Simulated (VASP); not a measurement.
# Cr4InCuSe8: magnetic orders

Wanted: the lowest of several collinear orders of Cr4InCuSe8. The start is a computed cell from the Materials Project.

Calculated with VASP 6.6.1; PBE, DFT+U (Cr d 3.5 eV, Cu d 6 eV), spin-polarised, from parallel moments; plane waves and PAW (Cr_pv, In_d, Cu, Se), in the first sound run; inputs show where later runs differ.

### 1. The structure

It takes space group F-43m (No. 216, cubic). The conventional cell has a = 10.639 Å, b = 10.639 Å, c = 10.639 Å, α = 90.00°, β = 90.00°, γ = 90.00°. Nearest to Cr lie 6 Se at 2.53 to 2.57 Å. Nearest to In lie 4 Se at 2.56 Å. Nearest to Cu lie 4 Se at 2.45 Å. Nearest to Se lie 1 Cu at 2.45 Å and 3 Cr at 2.53 Å. Nearest to Se lie 1 In at 2.56 Å and 3 Cr at 2.57 Å. Farther neighbours and most contacts between anions are not listed.

Coordinates:

```cif
data_structure
_symmetry_space_group_name_H-M 'P 1'
_symmetry_Int_Tables_number 1
_cell_length_a 7.5227
_cell_length_b 7.5227
_cell_length_c 7.5227
_cell_angle_alpha 60.000
_cell_angle_beta 60.000
_cell_angle_gamma 60.000
_cell_volume 301.03
loop_
_atom_site_label
_atom_site_type_symbol
_atom_site_fract_x
_atom_site_fract_y
_atom_site_fract_z
_atom_site_occupancy
Cr1 Cr 0.86133 0.37956 0.37956 1
Cr2 Cr 0.37956 0.37956 0.86133 1
Cr3 Cr 0.37956 0.37956 0.37956 1
Cr4 Cr 0.37956 0.86133 0.37956 1
In5 In 0.00000 0.00000 0.00000 1
Cu6 Cu 0.75000 0.75000 0.75000 1
Se7 Se 0.61693 0.14922 0.61693 1
Se8 Se 0.13913 0.13913 0.13913 1
Se9 Se 0.13913 0.13913 0.58260 1
Se10 Se 0.13913 0.58260 0.13913 1
Se11 Se 0.14922 0.61693 0.61693 1
Se12 Se 0.61693 0.61693 0.61693 1
Se13 Se 0.58260 0.13913 0.13913 1
Se14 Se 0.61693 0.61693 0.14922 1
```

### 2. Magnetic order, start order ferro

Each run starts from other signs of the moments at the same geometry and cutoff; gentle mixing helps it keep them. Any wave vector in a name is a fraction of the reciprocal vectors of the first cell as typed.

File INCAR:

```
SYSTEM = Cr4InCuSe8
PREC = Normal
ENCUT = 360
EDIFF = 1E-06
NELM = 150
ISMEAR = -1
SIGMA = 0.05
LREAL = .FALSE.
ALGO = Normal
GGA = PE
NBANDS = 79
ISPIN = 2
MAGMOM = 3 3 3 3 0 1 0 0 0 0 0 0 0 0
LDAU = .TRUE.
LDAUTYPE = 2
LDAUL = 2 -1 2 -1
LDAUU = 3.5 0 6 0
LDAUJ = 0 0 0 0
LDAUPRINT = 1
LASPH = .TRUE.
LMAXMIX = 4
LORBIT = 11
LWAVE = .FALSE.
LCHARG = .TRUE.
KPAR = 4
AMIX = 0.2
BMIX = 1E-04
AMIX_MAG = 0.8
BMIX_MAG = 1E-04
```

File POSCAR:

```
Cr4InCuSe8
1.0
    0.0000000000      5.3193774800      5.3193774800
    5.3193774800      0.0000000000      5.3193774800
    5.3193774800      5.3193774800      0.0000000000
Cr In Cu Se
4 1 1 8
Direct
    0.8613274600      0.3795575100      0.3795575100
    0.3795575100      0.3795575100      0.8613274600
    0.3795575100      0.3795575100      0.3795575100
    0.3795575100      0.8613274600      0.3795575100
    0.0000000000      0.0000000000      0.0000000000
    0.7500000000      0.7500000000      0.7500000000
    0.6169255000      0.1492235000      0.6169255000
    0.1391338300      0.1391338300      0.1391338300
    0.1391338300      0.1391338300      0.5825985100
    0.1391338300      0.5825985100      0.1391338300
    0.1492235000      0.6169255000      0.6169255000
    0.6169255000      0.6169255000      0.6169255000
    0.5825985100      0.1391338300      0.1391338300
    0.6169255000      0.6169255000      0.1492235000
```

File KPOINTS:

```
Automatic mesh
0
Gamma
4 4 4
0 0 0
```

The projector-augmented-wave data sets are Cr_pv, In_d, Cu and Se (PBE family, release 64).

On the command line:

```
mpirun -np 4 vasp_std
```

The log of the run:

```text
[banner, memory and clock lines left out]
running    4 mpi-ranks, on    1 nodes
 distrk:  each k-point on    1 cores,    4 groups
 distr:  one band on    1 cores,    1 groups

 POSCAR found type information on POSCAR CrInCuSe
 POSCAR found :  4 types and      14 ions
 LDA part: xc-table for (Slater+PW92), standard interpolation
 POSCAR, INCAR and KPOINTS ok, starting setup
 FFT: planning ... GRIDC
 FFT: planning ... GRID_SOFT
 FFT: planning ... GRID
 WAVECAR not read
 entering main loop
       N       E                     dE             d eps       ncg     rms          rms(c)
DAV:   1     0.115731946248E+04    0.11573E+04   -0.46803E+04  2840   0.121E+03
DAV:   2     0.101572880866E+03   -0.10557E+04   -0.10037E+04  2552   0.382E+02
DAV:   3    -0.577869521356E+02   -0.15936E+03   -0.14793E+03  3050   0.153E+02
DAV:   4    -0.698502365648E+02   -0.12063E+02   -0.11865E+02  3304   0.438E+01
DAV:   5    -0.704026455047E+02   -0.55241E+00   -0.55081E+00  3768   0.997E+00    0.256E+01
DAV:   6    -0.688170929431E+02    0.15856E+01   -0.30786E+01  3523   0.325E+01    0.155E+01
DAV:   7    -0.691849964558E+02   -0.36790E+00   -0.39964E+00  3668   0.246E+01    0.101E+01
DAV:   8    -0.693541252863E+02   -0.16913E+00   -0.15459E+00  3808   0.107E+01    0.675E+00
DAV:   9    -0.694617745401E+02   -0.10765E+00   -0.40886E-01  3171   0.295E+00    0.407E+00
DAV:  10    -0.694920447428E+02   -0.30270E-01   -0.81391E-02  3616   0.279E+00    0.140E+00
DAV:  11    -0.695008174688E+02   -0.87727E-02   -0.24934E-02  3905   0.171E+00    0.445E-01
DAV:  12    -0.695017201757E+02   -0.90271E-03   -0.49793E-03  3512   0.421E-01    0.239E-01
DAV:  13    -0.695021964515E+02   -0.47628E-03   -0.19940E-03  3401   0.182E-01    0.138E-01
DAV:  14    -0.695022732246E+02   -0.76773E-04   -0.17305E-04  3745   0.725E-02    0.968E-02
DAV:  15    -0.695023845986E+02   -0.11137E-03   -0.10312E-04  3456   0.592E-02    0.410E-02
DAV:  16    -0.695023916289E+02   -0.70303E-05   -0.30613E-05  2816   0.241E-02    0.167E-02
DAV:  17    -0.695023924040E+02   -0.77509E-06   -0.63753E-06  2992   0.113E-02
   1 F= -.69502392E+02 E0= -.69500888E+02  d E =-.300889E-02  mag=    11.9813
```

Wall time 48 s (4 MPI ranks of Intel Xeon 6975P-C (Granite Rapids), shared host); peak memory 1.4 GiB.

Lines that name or quote the potential files are left out of all logs, and their timing lines are given in words.

OUTCAR, selected parts (step 2):

```text
ion  position               nearest neighbor table
   1  0.861  0.380  0.380-   7 2.53  14 2.53  12 2.53   8 2.57   9 2.57  10 2.57
   2  0.380  0.380  0.861-   7 2.53  11 2.53  12 2.53   8 2.57  10 2.57  13 2.57
   3  0.380  0.380  0.380-   7 2.53  11 2.53  14 2.53   9 2.57  13 2.57  10 2.57
   4  0.380  0.861  0.380-  11 2.53  14 2.53  12 2.53   8 2.57  13 2.57   9 2.57
   5  0.000  0.000  0.000-   8 2.56   9 2.56  10 2.56  13 2.56
   6  0.750  0.750  0.750-   7 2.45  11 2.45  12 2.45  14 2.45
   7  0.617  0.149  0.617-   6 2.45   2 2.53   1 2.53   3 2.53
   8  0.139  0.139  0.139-   5 2.56   2 2.57   4 2.57   1 2.57
   9  0.139  0.139  0.583-   5 2.56   3 2.57   4 2.57   1 2.57
  10  0.139  0.583  0.139-   5 2.56   3 2.57   1 2.57   2 2.57
  11  0.149  0.617  0.617-   6 2.45   4 2.53   2 2.53   3 2.53
  12  0.617  0.617  0.617-   6 2.45   2 2.53   4 2.53   1 2.53
  13  0.583  0.139  0.139-   5 2.56   3 2.57   4 2.57   2 2.57
  14  0.617  0.617  0.149-   6 2.45   4 2.53   1 2.53   3 2.53

  LATTYP: Found a face centered cubic cell.
 ALAT       =    10.6387549600

 Subroutine GETGRP returns: Found 24 space group operations
 (whereof 24 operations were pure point group operations)

The static configuration has the point symmetry T_d .

 Found      8 irreducible k-points:

   k-points           NKPTS =      8   k-points in BZ     NKDIM =      8   number of bands    NBANDS=     79

   dimension x,y,z NGX =    36 NGY =   36 NGZ =   36
   dimension x,y,z NGXF=    72 NGYF=   72 NGZF=   72

   ENCUT  =  360.0 eV  26.46 Ry    5.14 a.u.  11.64 11.64 11.64*2*pi/ulx,y,z

   NELECT =     120.0000    total number of electrons

 k-points in reciprocal lattice and weights: Automatic mesh
   0.00000000  0.00000000  0.00000000       0.016
   0.25000000  0.00000000  0.00000000       0.125
   0.50000000  0.00000000  0.00000000       0.062
   0.25000000  0.25000000  0.00000000       0.094
   0.50000000  0.25000000  0.00000000       0.375
  -0.25000000  0.25000000  0.00000000       0.188
   0.50000000  0.50000000  0.00000000       0.047
  -0.25000000  0.50000000  0.25000000       0.094

atom =   1  type =  1  l = 2

 onsite density matrix

spin component  1

  0.9096  0.0038  0.0134 -0.0038  0.0000
  0.0038  0.9096  0.0067  0.0038 -0.0116
  0.0134  0.0067  0.4438 -0.0067 -0.0000
 -0.0038  0.0038 -0.0067  0.9096 -0.0116
  0.0000 -0.0116 -0.0000 -0.0116  0.4438

spin component  2

  0.0268 -0.0004  0.0012  0.0004 -0.0000
 -0.0004  0.0268  0.0006 -0.0004 -0.0010
  0.0012  0.0006  0.1754 -0.0006  0.0000
  0.0004 -0.0004 -0.0006  0.0268 -0.0010
 -0.0000 -0.0010  0.0000 -0.0010  0.1754

 occupancies and eigenvectors

  o =  0.0264  v =  0.0000  0.0000  0.0000  0.0000  0.0000 -0.1893 -0.7825  0.0022 -0.5932 -0.0092      0.0000  0.0000  0.0000  0.0000  0.0000  0.0000  0.0000  0.0000  0.0000  0.0000
  o =  0.0264  v =  0.0000  0.0000  0.0000  0.0000  0.0000 -0.7942 -0.2332  0.0092  0.5610  0.0022      0.0000  0.0000  0.0000  0.0000  0.0000  0.0000  0.0000  0.0000  0.0000  0.0000
  o =  0.0277  v =  0.0000  0.0000  0.0000  0.0000  0.0000  0.5774 -0.5774 -0.0000  0.5774  0.0000      0.0000  0.0000  0.0000  0.0000  0.0000  0.0000  0.0000  0.0000  0.0000  0.0000
  o =  0.1754  v =  0.0000  0.0000  0.0000  0.0000  0.0000 -0.0073 -0.0059 -0.9430  0.0014  0.3327      0.0000  0.0000  0.0000  0.0000  0.0000  0.0000  0.0000  0.0000  0.0000  0.0000
  o =  0.1754  v =  0.0000  0.0000  0.0000  0.0000  0.0000  0.0026 -0.0050  0.3327 -0.0076  0.9430      0.0000  0.0000  0.0000  0.0000  0.0000  0.0000  0.0000  0.0000  0.0000  0.0000
  o =  0.4432  v = -0.0114  0.0169  0.4006  0.0283  0.9156  0.0000  0.0000  0.0000  0.0000  0.0000      0.0000  0.0000  0.0000  0.0000  0.0000  0.0000  0.0000  0.0000  0.0000  0.0000
  o =  0.4432  v = -0.0261 -0.0230  0.9156  0.0032 -0.4006  0.0000  0.0000  0.0000  0.0000  0.0000      0.0000  0.0000  0.0000  0.0000  0.0000  0.0000  0.0000  0.0000  0.0000  0.0000
  o =  0.9021  v = -0.5774  0.5774 -0.0000 -0.5774  0.0000  0.0000  0.0000  0.0000  0.0000  0.0000      0.0000  0.0000  0.0000  0.0000  0.0000  0.0000  0.0000  0.0000  0.0000  0.0000
  o =  0.9139  v =  0.4932 -0.3164  0.0211 -0.8096  0.0278  0.0000  0.0000  0.0000  0.0000  0.0000      0.0000  0.0000  0.0000  0.0000  0.0000  0.0000  0.0000  0.0000  0.0000  0.0000
  o =  0.9139  v =  0.6501  0.7522  0.0278  0.1021 -0.0211  0.0000  0.0000  0.0000  0.0000  0.0000      0.0000  0.0000  0.0000  0.0000  0.0000  0.0000  0.0000  0.0000  0.0000  0.0000

atom =   2  type =  1  l = 2

 onsite density matrix

spin component  1

  0.9096  0.0038 -0.0134  0.0038  0.0000
  0.0038  0.9096 -0.0067 -0.0038  0.0116
 -0.0134 -0.0067  0.4438 -0.0067  0.0000
  0.0038 -0.0038 -0.0067  0.9096 -0.0116
  0.0000  0.0116  0.0000 -0.0116  0.4438

spin component  2

  0.0268 -0.0004 -0.0012 -0.0004 -0.0000
 -0.0004  0.0268 -0.0006  0.0004  0.0010
 -0.0012 -0.0006  0.1754 -0.0006 -0.0000
 -0.0004  0.0004 -0.0006  0.0268 -0.0010
 -0.0000  0.0010 -0.0000 -0.0010  0.1754

 occupancies and eigenvectors

  o =  0.0264  v =  0.0000  0.0000  0.0000  0.0000  0.0000 -0.5470 -0.7984 -0.0063  0.2514  0.0070      0.0000  0.0000  0.0000  0.0000  0.0000  0.0000  0.0000  0.0000  0.0000  0.0000
  o =  0.0264  v =  0.0000  0.0000  0.0000  0.0000  0.0000 -0.6061  0.1707 -0.0070 -0.7768 -0.0063      0.0000  0.0000  0.0000  0.0000  0.0000  0.0000  0.0000  0.0000  0.0000  0.0000
  o =  0.0277  v =  0.0000  0.0000  0.0000  0.0000  0.0000  0.5774 -0.5774 -0.0000 -0.5774 -0.0000      0.0000  0.0000  0.0000  0.0000  0.0000  0.0000  0.0000  0.0000  0.0000  0.0000
  o =  0.1754  v =  0.0000  0.0000  0.0000  0.0000  0.0000 -0.0077 -0.0036  0.9991 -0.0041  0.0402      0.0000  0.0000  0.0000  0.0000  0.0000  0.0000  0.0000  0.0000  0.0000  0.0000
  o =  0.1754  v =  0.0000  0.0000  0.0000  0.0000  0.0000  0.0003  0.0068 -0.0402 -0.0065  0.9991      0.0000  0.0000  0.0000  0.0000  0.0000  0.0000  0.0000  0.0000  0.0000  0.0000
  o =  0.4432  v = -0.0038 -0.0264 -0.1347  0.0225  0.9903  0.0000  0.0000  0.0000  0.0000  0.0000      0.0000  0.0000  0.0000  0.0000  0.0000  0.0000  0.0000  0.0000  0.0000  0.0000
  o =  0.4432  v = -0.0283 -0.0108 -0.9903 -0.0175 -0.1347  0.0000  0.0000  0.0000  0.0000  0.0000      0.0000  0.0000  0.0000  0.0000  0.0000  0.0000  0.0000  0.0000  0.0000  0.0000
  o =  0.9021  v =  0.5774 -0.5774 -0.0000 -0.5774  0.0000  0.0000  0.0000  0.0000  0.0000  0.0000      0.0000  0.0000  0.0000  0.0000  0.0000  0.0000  0.0000  0.0000  0.0000  0.0000
  o =  0.9139  v = -0.2505  0.5473  0.0107 -0.7978  0.0332  0.0000  0.0000  0.0000  0.0000  0.0000      0.0000  0.0000  0.0000  0.0000  0.0000  0.0000  0.0000  0.0000  0.0000  0.0000
[...]
o =  0.9442  v =  0.0000  0.0000 -0.9220 -0.0000  0.3872  0.0000  0.0000  0.0000  0.0000  0.0000      0.0000  0.0000  0.0000  0.0000  0.0000  0.0000  0.0000  0.0000  0.0000  0.0000
  o =  0.9527  v =  0.0000  0.0000  0.0000  0.0000  0.0000  0.0000  0.0000 -0.9942 -0.0000 -0.1072      0.0000  0.0000  0.0000  0.0000  0.0000  0.0000  0.0000  0.0000  0.0000  0.0000
  o =  0.9527  v =  0.0000  0.0000  0.0000  0.0000  0.0000  0.0000 -0.0000 -0.1072  0.0000  0.9942      0.0000  0.0000  0.0000  0.0000  0.0000  0.0000  0.0000  0.0000  0.0000  0.0000
  o =  0.9547  v =  0.0000  0.0000  0.0000  0.0000  0.0000  1.0000  0.0000  0.0000  0.0000  0.0000      0.0000  0.0000  0.0000  0.0000  0.0000  0.0000  0.0000  0.0000  0.0000  0.0000
  o =  0.9547  v =  0.0000  0.0000  0.0000  0.0000  0.0000  0.0000 -0.8244 -0.0000  0.5660 -0.0000      0.0000  0.0000  0.0000  0.0000  0.0000  0.0000  0.0000  0.0000  0.0000  0.0000
  o =  0.9547  v =  0.0000  0.0000  0.0000  0.0000  0.0000  0.0000 -0.5660 -0.0000 -0.8244 -0.0000      0.0000  0.0000  0.0000  0.0000  0.0000  0.0000  0.0000  0.0000  0.0000  0.0000

 average (electrostatic) potential at core
       1 -71.8949       2 -71.8949       3 -71.8949       4 -71.8949       5 -96.9856
       6 -64.1252       7 -53.2083       8 -53.6032       9 -53.6032      10 -53.6032
      11 -53.2083      12 -53.2083      13 -53.6032      14 -53.2083

 E-fermi :   4.6418

 spin component 1
 k-point     1 :       0.0000    0.0000    0.0000
  band No.  band energies     occupation
    ...
     62       2.9566      1.00000
     63       2.9566      1.00000
     64       4.5343      0.89554
     65       4.5343      0.89554
     66       4.5343      0.89551
     67       5.4340      0.00000
     68       6.4483      0.00000
     69       6.4483      0.00000
     70       6.4484      0.00000
     71       6.6598      0.00000
    ...

 k-point     2 :       0.2500    0.0000    0.0000
  band No.  band energies     occupation
    ...
     62       3.1533      1.00000
     63       3.1534      1.00000
     64       3.6680      1.00000
     65       4.4413      0.98216
     66       4.4414      0.98216
     67       5.5458      0.00000
     68       5.9946      0.00000
     69       5.9947      0.00000
     70       6.3721      0.00000
     71       6.3722      0.00000
    ...

 k-point     3 :       0.5000    0.0000    0.0000
  band No.  band energies     occupation
    ...
     62       3.2555      1.00000
     63       3.5955      1.00000
     64       3.5955      1.00000
     65       4.1299      0.99996
     66       4.1299      0.99996
     67       5.3141      0.00000
     68       5.6197      0.00000
     69       5.6198      0.00000
     70       6.1582      0.00000
     71       6.1583      0.00000
    ...

 k-point     4 :       0.2500    0.2500    0.0000
  band No.  band energies     occupation
    ...
     62       3.1484      1.00000
     63       3.1484      1.00000
     64       3.6284      1.00000
     65       4.3374      0.99773
     66       4.3374      0.99773
     67       5.2604      0.00000
     68       5.8820      0.00000
     69       5.8820      0.00000
     70       5.9649      0.00000
     71       6.4778      0.00000
    ...

 k-point     5 :       0.5000    0.2500    0.0000
  band No.  band energies     occupation
    ...
     62       3.2150      1.00000
     63       3.4208      1.00000
     64       3.5389      1.00000
     65       3.9775      1.00000
     66       4.0820      0.99999
     67       5.2118      0.00001
     68       5.4549      0.00000
     69       5.5533      0.00000
     70       5.9255      0.00000
     71       6.0248      0.00000
    ...

 k-point     6 :      -0.2500    0.2500    0.0000
  band No.  band energies     occupation
    ...
     62       3.1568      1.00000
     63       3.2601      1.00000
     64       3.4856      1.00000
     65       4.1579      0.99994
     66       4.1636      0.99993
     67       5.4159      0.00000
     68       5.6739      0.00000
     69       5.7729      0.00000
     70       5.9561      0.00000
     71       6.0644      0.00000
    ...

  Total        6.3338637      6.3338637      6.3338637     -0.0000000      0.0000000      0.0000000
  in kB       33.7106300     33.7106300     33.7106300     -0.0000000      0.0000000      0.0000000
  external PRESSURE =      33.7106300 kB  Pullay stress =       0.0000000 kB

  energy-cutoff  :      360.00
  volume of cell :      301.03
      direct lattice vectors                 reciprocal lattice vectors
     0.000000000  5.319377480  5.319377480    -0.093995961  0.093995961  0.093995961
     5.319377480  0.000000000  5.319377480     0.093995961 -0.093995961  0.093995961
     5.319377480  5.319377480  0.000000000     0.093995961  0.093995961 -0.093995961

 POSITION                                       TOTAL-FORCE (eV/Angst)
 -----------------------------------------------------------------------------------
      4.03802      6.60074      6.60074        -0.002165      0.002165      0.002165
      6.60074      6.60074      4.03802         0.002165      0.002165     -0.002165
      4.03802      4.03802      4.03802        -0.002165     -0.002165     -0.002165
      6.60074      4.03802      6.60074         0.002165     -0.002165      0.002165
      0.00000      0.00000      0.00000         0.000000      0.000000      0.000000
      7.97907      7.97907      7.97907         0.000000      0.000000      0.000000
      4.07544      6.56332      4.07544        -0.094257      0.094257     -0.094257
      1.48021      1.48021      1.48021        -0.023622     -0.023622     -0.023622
      3.83917      3.83917      1.48021         0.023622      0.023622     -0.023622
      3.83917      1.48021      3.83917         0.023622     -0.023622      0.023622
      6.56332      4.07544      4.07544         0.094257     -0.094257     -0.094257
      6.56332      6.56332      6.56332         0.094257      0.094257      0.094257
      1.48021      3.83917      3.83917        -0.023622      0.023622      0.023622
      4.07544      4.07544      6.56332        -0.094257     -0.094257      0.094257
 -----------------------------------------------------------------------------------
    total drift:                                0.000082      0.000082      0.000089

  FREE ENERGIE OF THE ION-ELECTRON SYSTEM (eV)
  ---------------------------------------------------
  free  energy   TOTEN  =       -69.5023924040 eV

  energy  without entropy=      -69.4993835106  energy(sigma->0) =      -69.50088796

 total charge
# of ion       s       p       d       tot
------------------------------------------
    1        0.275   6.251   4.024  10.550
    2        0.275   6.251   4.024  10.550
    3        0.275   6.251   4.024  10.550
    4        0.275   6.251   4.024  10.550
    5        0.826   0.696   9.915  11.436
    6        0.326   0.275   9.455  10.057
    7        1.445   2.415   0.035   3.895
    8        1.448   2.427   0.032   3.907
    9        1.448   2.427   0.032   3.907
   10        1.448   2.427   0.032   3.907
   11        1.445   2.415   0.035   3.895
   12        1.445   2.415   0.035   3.895
   13        1.448   2.427   0.032   3.907
   14        1.445   2.415   0.035   3.895
--------------------------------------------------
tot         13.825  45.339  35.736  94.900

 magnetization (x)
# of ion       s       p       d       tot
------------------------------------------
    1        0.046   0.039   3.176   3.261
    2        0.046   0.039   3.176   3.261
    3        0.046   0.039   3.176   3.261
    4        0.046   0.039   3.176   3.261
    5        0.009   0.017  -0.004   0.023
    6       -0.001  -0.006  -0.061  -0.068
    7       -0.009  -0.191   0.008  -0.192
    8       -0.007  -0.123   0.008  -0.122
    9       -0.007  -0.123   0.008  -0.122
   10       -0.007  -0.123   0.008  -0.122
   11       -0.009  -0.191   0.008  -0.192
   12       -0.009  -0.191   0.008  -0.192
   13       -0.007  -0.123   0.008  -0.122
   14       -0.009  -0.191   0.008  -0.192
--------------------------------------------------
tot          0.129  -1.090  12.704  11.743

[... 6 further parts left out ...]
```

The magnetic state follows from one typed start and may not be the lowest. The gap is read on the k-mesh alone, so it is an upper bound where the band edges lie off the mesh. The gap is under twice the smearing width, so the edge states are partly filled and the run can't tell a small gap from a semimetal.

This step gave:

* electronic cycles: 17
* electrons: 120
* free energy (TOTEN): -69.5024 eV
* energy at zero smearing: -69.5009 eV
* Fermi energy: 4.642 eV
* moment of the cell, from the last line of the log: 11.98 μB
* metallic: no
* gap on the k-mesh: 0.07310 eV
* least direct gap on the k-mesh: 0.07310 eV

Spin moment in the PAW sphere by atom:

```tsv
atom	spin moment in the PAW sphere (μB)
Cr1	3.26
Cr2	3.26
Cr3	3.26
Cr4	3.26
In5	0.02
Cu6	-0.07
Se7	-0.19
Se8	-0.12
Se9	-0.12
Se10	-0.12
Se11	-0.19
Se12	-0.19
Se13	-0.12
Se14	-0.19
```

Force by atom:

```tsv
atom	x (eV/Å)	y (eV/Å)	z (eV/Å)	size
Cr1	-0.002	0.002	0.002	0.004
Cr2	0.002	0.002	-0.002	0.004
Cr3	-0.002	-0.002	-0.002	0.004
Cr4	0.002	-0.002	0.002	0.004
In5	0.000	0.000	0.000	0.000
Cu6	0.000	0.000	0.000	0.000
Se7	-0.094	0.094	-0.094	0.163
Se8	-0.024	-0.024	-0.024	0.041
Se9	0.024	0.024	-0.024	0.041
Se10	0.024	-0.024	0.024	0.041
Se11	0.094	-0.094	-0.094	0.163
Se12	0.094	0.094	0.094	0.163
Se13	-0.024	0.024	0.024	0.041
Se14	-0.094	-0.094	0.094	0.163
```

[end of part 1 of 3]

[Lines on the potential files, build, host, timing and source positions are cut from VASP's logs without a mark.]

[Logs are printed without paths, hosts, clocks, repeated set-up lines and the standing remarks that a program may print on its own settings, such as how far it seeks lower states.]

[Hosts, paths, dates, database ids (printed as entryN), source tags and the programs' standing remarks are cut or masked in the printed files.]

[Runs that stopped without an error message from VASP are left out.]

[In band tables of VASP the shares of atoms and orbitals are scaled to a sum of 1 inside the atoms' spheres.]
